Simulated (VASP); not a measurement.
# Rb2Ni3S4 (Fmmm) in VASP: a series of runs

Runs on Rb2Ni3S4. Level: PBEsol. Tasks: single point.

Everything below comes from runs of VASP 6.6.1. Logs are shortened: lines on timing, memory, paths and dates and some standing lists are left out, and cuts for length are marked.

## 1. The cell of the first run

It takes space group Fmmm (No. 69, orthorhombic). Conventional cell: a = 5.666 Å, b = 9.705 Å, c = 12.467 Å, α = 90.00°, β = 90.00°, γ = 90.00°. Rb (site symmetry mm2) has 8 S at 3.25 to 3.32 Å and 7 Ni at 3.44 to 4.24 Å and 3 Rb at 3.62 to 3.98 Å within 4.3 Å. Within 2.9 Å of Ni (site symmetry mmm) lie 4 S at 2.17 Å and 4 Ni at 2.81 Å. Within 2.9 Å of Ni (site symmetry 2/m) lie 4 S at 2.17 Å and 4 Ni at 2.81 to 2.83 Å. S (site symmetry m) has 3 Ni at 2.17 Å and 1 S at 2.86 Å within 2.9 Å.

## 2. Single point, PBEsol (19.04 Å³/atom)

INCAR

```
SYSTEM = Rb2Ni3S4
PREC     = Accurate       ! precision mode
ENCUT    = 520            ! plane-wave cutoff, eV
EDIFF    = 1E-7           ! SCF threshold, eV
ISMEAR   = 0              ! smearing method
SIGMA    = 0.02           ! smearing width, eV
LREAL    = .FALSE.        ! projectors in reciprocal space
LASPH    = .TRUE.         ! aspherical terms in the spheres
NELM     = 60             ! most SCF steps
ALGO     = Normal         ! electronic algorithm
ISIF     = 2              ! what is computed and relaxed
LWAVE    = .FALSE.        ! write WAVECAR
LCHARG   = .TRUE.         ! write CHGCAR
GGA      = PS             ! functional
LELF     = .TRUE.         ! ELF
LVHAR    = .TRUE.       
NBANDS   = 46             ! bands
```

KPOINTS

```
regular mesh
0
G
  6 6 6
  0 0 0
```

POSCAR

```
Rb2Ni3S4
1.0
    0.0000000000      4.8523581387      6.2333936678
    2.8330649317      0.0000000000      6.2333936678
    2.8330649317      4.8523581387      0.0000000000
Rb Ni S
2 3 4
Direct
    0.6595947179      0.6595947179      0.3404052821
    0.3404052821      0.3404052821      0.6595947179
    0.0000000000      0.0000000000      0.0000000000
    0.0000000000      0.0000000000      0.5000000000
    0.5000000000      0.5000000000      0.0000000000
    0.0530765076      0.7173555727      0.2826444273
    0.2826444273      0.9469234924      0.0530765076
    0.7173555727      0.0530765076      0.9469234924
    0.9469234924      0.2826444273      0.7173555727
```

Potentials or basis: VASP PAW PBE potentials, release 64 (Rb_sv, Ni, S).

Run with:

```
$ cat potpaw_PBE.64/Rb_sv/POTCAR potpaw_PBE.64/Ni/POTCAR potpaw_PBE.64/S/POTCAR > POTCAR
$ mpirun -np 1 vasp_std > vasp.out
```

OUTCAR:

```text
SYSTEM = Rb2Ni3S4
   PREC = Accurate
   ENCUT = 520
   EDIFF = 1E-7
   ISMEAR = 0
   LREAL = .FALSE.
   LASPH = .TRUE.
   NELM = 60
   ISIF = 2
   GGA = PS

 ion  position               nearest neighbor table
   1  0.660  0.660  0.340-   6 3.25   8 3.25   7 3.27   9 3.27   7 3.32   7 3.32   9 3.32   9 3.32
                             5 3.44   5 3.44   4 3.44   4 3.44   3 3.46   3 3.46   2 3.62   2 3.62
   2  0.340  0.340  0.660-   7 3.25   9 3.25   8 3.27   6 3.27   6 3.32   6 3.32   8 3.32   8 3.32
                             5 3.44   5 3.44   4 3.44   4 3.44   3 3.46   3 3.46   1 3.62   1 3.62
   3  0.000  0.000  0.000-   6 2.17   7 2.17   8 2.17   9 2.17   4 2.81   4 2.81   5 2.81   5 2.81
                             2 3.46   1 3.46   2 3.46   1 3.46   1 4.24   2 4.24
   4  0.000  0.000  0.500-   6 2.17   7 2.17   8 2.17   9 2.17   3 2.81   3 2.81   5 2.83   5 2.83
                             2 3.44   1 3.44   2 3.44   1 3.44
   5  0.500  0.500  0.000-   6 2.17   7 2.17   8 2.17   9 2.17   3 2.81   3 2.81   4 2.83   4 2.83
                             1 3.44   2 3.44   2 3.44   1 3.44
   6  0.053  0.717  0.283-   4 2.17   5 2.17   3 2.17   1 3.25   2 3.27   2 3.32   2 3.32
   7  0.283  0.947  0.053-   4 2.17   5 2.17   3 2.17   2 3.25   1 3.27   1 3.32   1 3.32
   8  0.717  0.053  0.947-   4 2.17   5 2.17   3 2.17   1 3.25   2 3.27   2 3.32   2 3.32
   9  0.947  0.283  0.717-   4 2.17   5 2.17   3 2.17   2 3.25   1 3.27   1 3.32   1 3.32

  LATTYP: Found a face centered orthorhombic cell.
 ALAT       =     5.6661298634
 B/A-ratio  =     1.7127592398
 C/A-ratio  =     2.2002297223

  Lattice vectors:

 A1 = (   0.0000000000,   4.8523581387,   6.2333936678)
 A2 = (   2.8330649317,   0.0000000000,   6.2333936678)
 A3 = (   2.8330649317,   4.8523581387,   0.0000000000)

Analysis of symmetry for initial positions (statically):
=====================================================================
 Subroutine PRICEL returns:
 Original cell was already a primitive cell.

 Routine SETGRP: Setting up the symmetry group for a
 face centered orthorhombic supercell.

 Subroutine GETGRP returns: Found  8 space group operations
 (whereof  8 operations were pure point group operations)
 out of a pool of  8 trial point group operations.

The static configuration has the point symmetry D_2h.

Analysis of symmetry for dynamics (positions and initial velocities):
=====================================================================
 Subroutine PRICEL returns:
 Original cell was already a primitive cell.

 Routine SETGRP: Setting up the symmetry group for a
 face centered orthorhombic supercell.

 Subroutine GETGRP returns: Found  8 space group operations
 (whereof  8 operations were pure point group operations)
 out of a pool of  8 trial point group operations.

The dynamic configuration has the point symmetry D_2h.

 Subroutine INISYM returns: Found  8 space group operations
 (whereof  8 operations are pure point group operations),
 and found     1 'primitive' translations

----------------------------------------------------------------------------------------

                                     Primitive cell

  volume of cell :     171.3815

  direct lattice vectors                    reciprocal lattice vectors
     0.000000000  4.852358139  6.233393668    -0.176487307  0.103042683  0.080213127
     2.833064932  0.000000000  6.233393668     0.176487307 -0.103042683  0.080213127
     2.833064932  4.852358139  0.000000000     0.176487307  0.103042683 -0.080213127

  length of vectors
     7.899403530  6.847003251  5.618864335     0.219544323  0.219544323  0.219544323

  position of ions in fractional coordinates (direct lattice)
     0.659594718  0.659594718  0.340405282
     0.340405282  0.340405282  0.659594718
     0.000000000  0.000000000  0.000000000
     0.000000000  0.000000000  0.500000000
     0.500000000  0.500000000  0.000000000
     0.053076508  0.717355573  0.282644427
     0.282644427  0.946923492  0.053076508
     0.717355573  0.053076508  0.946923492
     0.946923492  0.282644427  0.717355573

  ion indices of the primitive-cell ions
   primitive index   ion index
                 1           1
                 2           2
                 3           3
                 4           4
                 5           5
                 6           6
                 7           7
                 8           8
                 9           9

----------------------------------------------------------------------------------------

 KPOINTS: regular mesh

Automatic generation of k-mesh.
 Grid dimensions read from file:
 generate k-points for:    6    6    6

 Generating k-lattice:

  Cartesian coordinates                     Fractional coordinates (reciprocal lattice)
    -0.029414551  0.017173780  0.013368855     0.166666667  0.000000000  0.000000000
     0.029414551 -0.017173780  0.013368855     0.000000000  0.166666667  0.000000000
     0.029414551  0.017173780 -0.013368855    -0.000000000 -0.000000000  0.166666667

  Length of vectors
     0.036590720  0.036590720  0.036590720

  Shift w.r.t. Gamma in fractional coordinates (k-lattice)
     0.000000000  0.000000000  0.000000000

 Subroutine IBZKPT returns following result:
 ===========================================

 Found     46 irreducible k-points:

 Following reciprocal coordinates:
            Coordinates               Weight
  0.000000  0.000000  0.000000      1.000000
  0.166667  0.000000  0.000000      8.000000
  0.333333  0.000000  0.000000      8.000000
  0.500000  0.000000  0.000000      4.000000
  0.166667  0.166667  0.000000      2.000000
  0.333333  0.166667  0.000000      8.000000
[... 16 lines left out ...]
 -0.166667  0.166667  0.166667      8.000000
  0.500000  0.333333  0.166667      4.000000
 [... further k-points ...]
   k-points           NKPTS =     46   k-points in BZ     NKDIM =     46   number of bands    NBANDS=     46
   number of dos      NEDOS =    301   number of ions     NIONS =      9
   total plane-waves  NPLWV = 136080
   dimension x,y,z NGX =    60 NGY =   54 NGZ =   42
   dimension x,y,z NGXF=   120 NGYF=  108 NGZF=   84
   ions per type =               2   3   4
   NGX,Y,Z   is equivalent  to a cutoff of  12.63, 13.11, 12.43 a.u.
   NGXF,Y,Z  is equivalent  to a cutoff of  25.25, 26.22, 24.85 a.u.
 SYSTEM =  Rb2Ni3S4
   PREC   = accura    normal or accurate (medium, high low for compatibility)
   ISTART =      0    job   : 0-new  1-cont  2-samecut
   ICHARG =      2    charge: 1-file 2-atom 10-const
   ISPIN  =      1    spin polarized calculation?
   LNONCOLLINEAR =      F non collinear calculations
   LSORBIT =      F    spin-orbit coupling
   LASPH  =      T    aspherical Exc in radial PAW
   ENCUT  =  520.0 eV  38.22 Ry    6.18 a.u.  14.69 12.73 10.45*2*pi/ulx,y,z
   NELM   =     60;   NELMIN=  2; NELMDL= -5     # of ELM steps
   EDIFF  = 0.1E-06   stopping-criterion for ELM
   LREAL  =      F    real-space projection
   EDIFFG = 0.1E-05   stopping-criterion for IOM
   NSW    =      0    number of steps for IOM
   IBRION =     -1    ionic relax: 0-MD 1-quasi-New 2-CG
   NFREE  =      0    steps in history (QN), initial steepest desc. (CG)
   ISIF   =      2    stress and relaxation
   ISYM   =      2    0-nonsym 1-usesym 2-fastsym
   POTIM  = 0.5000    time-step for ionic-motion
   TEBEG  =    0.0;   TEEND  =   0.0 temperature during run
   PSTRESS=    0.0 pullay stress
   NELECT =      72.0000    total number of electrons
   NUPDOWN=      -1.0000    fix difference up-down
   EMIN   =  10.00;   EMAX   =-10.00  energy-range for DOS
   EFERMI =   0.00;   METHOD = LEGACY
   ISMEAR =     0;   SIGMA  =   0.02  broadening in eV -4-tet -1-fermi 0-gaus
   EFERMI_NEDOS =   21; number of points for ismear=-14 and -15
   IALGO  =     38    algorithm
   IMIX   =      4    mixing-type and parameters
     AMIX     =   0.40;   BMIX     =  1.00
     AMIX_MAG =   1.60;   BMIX_MAG =  1.00
  volume/ion in A,a.u.               =      19.04       128.50
  Fermi-wavevector in a.u.,A,eV,Ry     =   1.226114  2.317020 20.454410  1.503357
  Thomas-Fermi vector in A             =   2.361127
   LORBIT       =      0    0 simple, 1 ext, 2 COOP (PROOUT), +10 PAW based schemes
   GGA     = PS    functional components
   LHFCALC =     F    Hartree Fock is set to
   AEXX    =    0.0000 exact exchange contribution
   IVDW    =     0    specifies the selected vdW correction
   LEPSILON=     F    determine dielectric tensor
   LRPA    =     F    only Hartree local field effects (RPA)
 non-spin polarized calculation
 Gauss-broadening in eV      SIGMA  =   0.02
  energy-cutoff  :      520.00
  volume of cell :      171.38
 maximum number of plane-waves:      4648
   NGX = 29   NGY = 25   NGZ = 21

 number of electron      72.0000007 magnetization

 Free energy of the ion-electron system (eV)
  ---------------------------------------------------
  ext. energy  EPLUGINS =         0.00000000
  ---------------------------------------------------
  free energy    TOTEN  =       -44.57885610 eV

  energy without entropy =      -44.57885610  energy(sigma->0) =      -44.57885610

 E-fermi :   4.8615     XC(G=0): -10.1669

 val. band max:        4.7729958527   @ k =   0.0000   0.3333   0.3333
 cond. band min:       5.5067276703   @ k =  -0.1667   0.5000   0.3333
 fundamental gap:      0.7337318175
 Fermi energy:         4.8615157800

 k-point     1 :       0.0000    0.0000    0.0000
  band No.  band energies     occupation
      1     -21.9330      2.00000
      2     -21.8262      2.00000
      3      -9.9788      2.00000
      4      -8.3060      2.00000
      5      -8.2994      2.00000
      6      -7.6973      2.00000
[... 38 lines left out ...]
     45      10.4679      0.00000
     46      10.6333      0.00000

 k-point     2 :       0.1667    0.0000    0.0000
  band No.  band energies     occupation
      1     -21.9255      2.00000
      2     -21.8328      2.00000
      3      -9.9221      2.00000
      4      -8.4302      2.00000
      5      -8.3249      2.00000
      6      -7.7412      2.00000
[... 38 lines left out ...]
     45      10.6426      0.00000
     46      10.8582      0.00000

 k-point     3 :       0.3333    0.0000    0.0000
  band No.  band energies     occupation
      1     -21.9057      2.00000
      2     -21.8508      2.00000
      3      -9.7608      2.00000
      4      -8.7528      2.00000
      5      -8.3485      2.00000
      6      -7.8359      2.00000
[... 38 lines left out ...]
     45      10.5434      0.00000
     46      10.8477      0.00000

 k-point     4 :       0.5000    0.0000    0.0000
  band No.  band energies     occupation
      1     -21.8856      2.00000
      2     -21.8701      2.00000
      3      -9.6214      2.00000
      4      -8.9765      2.00000
      5      -8.3532      2.00000
      6      -7.8870      2.00000
[... 920 lines left out ...]
     45      10.2724      0.00000
     46      10.9106      0.00000

 k-point    23 :      -0.1667    0.1667    0.1667
  band No.  band energies     occupation
      1     -21.8862      2.00000
      2     -21.8695      2.00000
      3      -9.6138      2.00000
      4      -8.9530      2.00000
      5      -8.3046      2.00000
      6      -8.0217      2.00000
[... 38 lines left out ...]
     45       9.9372      0.00000
     46      10.6830      0.00000

 k-point    24 :       0.5000    0.3333    0.1667
  band No.  band energies     occupation
      1     -21.9207      2.00000
      2     -21.8376      2.00000
      3      -9.9066      2.00000
      4      -8.4752      2.00000
      5      -8.3570      2.00000
      6      -7.7023      2.00000
[... 38 lines left out ...]
     45      10.7682      0.00000
     46      11.1290      0.00000

 [... further k-points ...]
[... 5 lines left out ...]
  --------------------------------------------------------------------------------------
  -------------------------------------------------------------------------------------
  Total        4.9233178      4.9921275      4.8752643     -0.0000000      0.0000000      0.0000000
  in kB       46.0261369     46.6694116     45.5769041     -0.0000000      0.0000000      0.0000000
  external PRESSURE =      46.0908175 kB  Pullay stress =       0.0000000 kB

 VOLUME and BASIS-vectors are now :
 -----------------------------------------------------------------------------
  energy-cutoff  :      520.00
  volume of cell :      171.38
      direct lattice vectors                 reciprocal lattice vectors
     0.000000000  4.852358139  6.233393668    -0.176487307  0.103042683  0.080213127
     2.833064932  0.000000000  6.233393668     0.176487307 -0.103042683  0.080213127
     2.833064932  4.852358139  0.000000000     0.176487307  0.103042683 -0.080213127

 POSITION                                       TOTAL-FORCE (eV/Angst)
 -----------------------------------------------------------------------------------
      2.83306      4.85236      8.22303         0.000000     -0.000000     -0.007359
      2.83306      4.85236      4.24376         0.000000     -0.000000      0.007359
      0.00000      0.00000      0.00000         0.000000     -0.000000      0.000000
      1.41653      2.42618      0.00000         0.000000     -0.000000      0.000000
      1.41653      2.42618      6.23339        -0.000000     -0.000000      0.000000
      2.83306      1.62904      4.80241         0.000000     -0.002149     -0.008622
      2.83306      1.62904      7.66438         0.000000     -0.002149      0.008622
      2.83306      8.07568      4.80241         0.000000      0.002149     -0.008622
      2.83306      8.07568      7.66438         0.000000      0.002149      0.008622
 -----------------------------------------------------------------------------------
    total drift:                               -0.000000     -0.000000      0.000000

  FREE ENERGIE OF THE ION-ELECTRON SYSTEM (eV)
  ---------------------------------------------------
  free  energy   TOTEN  =       -44.5788560961 eV

  energy  without entropy=      -44.5788560961  energy(sigma->0) =      -44.57885610
```

It took 7.6 min on 1 thread of Intel Xeon 6975P-C (Granite Rapids), shared host; peak memory 0.54 GiB.

Results:

```yaml
Free_energy: -44.5789 eV
Pressure: 4.6 GPa
Largest_force: 0.009 eV/Å
Band_gap_on_the_k_mesh: 0.73 eV (least direct gap 0.89 eV)
```

Forces in eV/Å, atoms in the order of the input:
```
Rb   0.000  0.000 -0.007
Rb   0.000  0.000  0.007
Ni   0.000  0.000  0.000
Ni   0.000  0.000  0.000
Ni   0.000  0.000  0.000
S    0.000 -0.002 -0.009
S    0.000 -0.002  0.009
S    0.000  0.002 -0.009
S    0.000  0.002  0.009
```

Levels at points of the mesh, in eV from the valence-band top:
```csv
k point,band 32,band 33,band 34,band 35,band 36,band 37,band 38,band 39,band 40,band 41
"(0.00, 0.00, 0.00)",-1.21,-1.19,-0.50,-0.26,-0.22,1.28,1.31,2.22,3.36,3.53
"(0.50, 0.00, 0.00)",-1.16,-1.04,-0.33,-0.27,-0.26,1.04,1.05,1.35,2.85,3.66
"(0.50, 0.50, 0.00)",-1.21,-1.19,-0.50,-0.34,-0.22,1.37,1.39,2.54,3.12,4.03
"(0.50, 0.00, 0.50)",-1.12,-1.10,-0.39,-0.34,-0.18,0.99,1.44,1.59,3.34,4.46
"(0.00, 0.50, 0.50)",-1.20,-0.88,-0.41,-0.28,-0.07,0.85,1.18,1.28,2.38,2.67
```

Caveat: the cell stands under pressure; semilocal functionals underestimate gaps, and a narrow one can read as zero; the PAW data sets were made with another functional, which shifts forces and pressure a little. A k mesh can miss the band edges.

## 3. Single point, PBEsol (19.69 Å³/atom)

This run uses another cell than the first one, of 19.69 Å³/atom.

INCAR

```
SYSTEM = Rb2Ni3S4
PREC = Accurate
ENCUT = 520
EDIFF = 1E-6
ISMEAR = 0
SIGMA = 0.02
LREAL = .False.
LASPH = .True.
NELM = 100
ALGO = Normal
ISIF = 2
LWAVE = .False.
LCHARG = .False.
GGA = PS
NBANDS = 46
```

KPOINTS

```
Automatic mesh
0
Gamma
  6 6 6
  0 0 0
```

POSCAR

```
Rb2Ni3S4
1.0
    0.0000000000      4.8717045636      6.3709270063
    2.8550194995      0.0000000000      6.3709270063
    2.8550194995      4.8717045636      0.0000000000
Rb Ni S
2 3 4
Direct
    0.6605771318      0.6605771318      0.3394228682
    0.3394228682      0.3394228682      0.6605771318
    0.0000000000      0.0000000000      0.0000000000
    0.0000000000      0.0000000000      0.5000000000
    0.5000000000      0.5000000000      0.0000000000
    0.0557611043      0.7200875356      0.2799124644
    0.2799124644      0.9442388957      0.0557611043
    0.7200875356      0.0557611043      0.9442388957
    0.9442388957      0.2799124644      0.7200875356
```

Potentials or basis: VASP PAW PBE potentials, release 64 (Rb_sv, Ni, S).

Run with:

```
$ cat potpaw_PBE.64/Rb_sv/POTCAR potpaw_PBE.64/Ni/POTCAR potpaw_PBE.64/S/POTCAR > POTCAR
$ mpirun -np 1 vasp_std > vasp.out
```

Wall time 6.2 min (1 thread of Intel Xeon 6975P-C (Granite Rapids), shared host); peak memory 0.56 GiB.

The run converged. Its results:

```
Free energy            : -44.7166 eV
Pressure               : 3.1 GPa
Largest force          : 0.011 eV/Å
Band gap on the k mesh : 0.74 eV (least direct gap 0.90 eV)
```

Forces on the atoms (eV/Å):
```
Rb   0.000  0.000 -0.009
Rb   0.000  0.000  0.009
Ni   0.000  0.000  0.000
Ni   0.000  0.000  0.000
Ni   0.000  0.000  0.000
S    0.000  0.000 -0.011
S    0.000  0.000  0.011
S    0.000  0.000 -0.011
S    0.000  0.000  0.011
```

Levels at points of the mesh, in eV from the valence-band top:
```csv
k point,band 34,band 35,band 36,band 37,band 38,band 39
"(0.00, 0.00, 0.00)",-0.48,-0.23,-0.21,1.30,1.32,2.21
"(0.50, 0.00, 0.00)",-0.31,-0.26,-0.25,1.03,1.07,1.34
"(0.50, 0.50, 0.00)",-0.48,-0.31,-0.20,1.37,1.38,2.50
"(0.50, 0.00, 0.50)",-0.38,-0.30,-0.17,1.03,1.40,1.54
"(0.00, 0.50, 0.50)",-0.39,-0.26,-0.08,0.88,1.15,1.28
```

Caveat: the cell stands under pressure; semilocal functionals underestimate gaps, and a narrow one can read as zero; the PAW data sets were made with another functional, which shifts forces and pressure a little.
